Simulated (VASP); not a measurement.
## Zr2PS (an interface model): single point with PBEsol

Crystal: Zr2PS (an interface model).

```
P Zr S
1.0
     3.70109    0.00000    0.00000
    -1.85055    3.20524    0.00000
    11.10327    6.41048   17.85352
P Zr S
3 6 3
Cartesian
  0.0000 2.1368 0.5000
  1.8505 3.2052 3.5219
  3.7011 4.2737 6.5439
  1.8505 1.0684 2.0110
  3.7011 2.1368 5.0329
  5.5516 3.2052 8.0548
  7.4022 4.2737 11.0072
  9.2527 5.3421 13.9365
  11.1033 6.4105 16.8657
  5.5516 5.3421 9.5426
  7.4022 6.4105 12.4719
  9.2527 7.4789 15.4011
```

```json
{
 "Program": "VASP 6.6.1",
 "Task": "single point",
 "Functional": "PBEsol",
 "Potentials or basis": "VASP PAW PBE potentials, release 64 (P, Zr_sv, S)",
 "Cutoff": "520 eV",
 "k mesh": "12 × 12 × 2",
 "Occupations": "gaussian, width 0.1 eV",
 "Spin": "no spin polarisation"
}
```

| Property | Result |
| --- | --- |
| Pressure | -0.3 GPa |
| Largest force | 0.350 eV/Å |
| Band gap on the k mesh | none (metal or under the smearing width) |

Forces in eV/Å, atoms in the order of the input:
```
P    0.000  0.000 -0.040
P    0.000  0.000  0.004
P    0.000  0.000  0.227
Zr   0.000  0.000  0.013
Zr   0.000  0.000  0.007
Zr   0.000  0.000 -0.350
Zr   0.000  0.000 -0.056
Zr   0.000  0.000  0.035
Zr   0.000  0.000  0.318
S    0.000  0.000  0.144
S    0.000  0.000 -0.002
S    0.000  0.000 -0.299
```

Stress tensor (GPa, compression positive):
```
-0.36  0.00  0.00
 0.00 -0.36  0.00
 0.00  0.00 -0.04
```

Levels at points of the mesh, in eV from the Fermi level:
```csv
k point,band 48,band 49,band 50,band 51,band 52,band 53,band 54,band 55,band 56,band 57
"(0.00, 0.00, 0.00)",-1.55,-1.34,-1.34,-1.09,-0.66,-0.66,-0.60,-0.60,-0.47,-0.43
"(0.50, 0.00, 0.00)",-3.00,-2.40,-1.76,-1.55,0.22,0.23,0.73,1.50,1.65,1.74
"(0.00, 0.00, 0.50)",-1.88,-1.23,-1.23,-0.91,-0.91,-0.82,-0.75,-0.04,-0.04,0.00
"(0.50, 0.00, 0.50)",-2.68,-2.42,-2.20,-0.79,-0.77,0.95,1.15,1.19,1.24,1.51
```

Run time: 21 min on 1 thread of Intel(R) Xeon(R) Platinum 8559C (Emerald Rapids), with other jobs on the host, peak memory 0.58 GiB.

Caveat: the PAW data sets were made with another functional, which shifts forces and pressure a little.
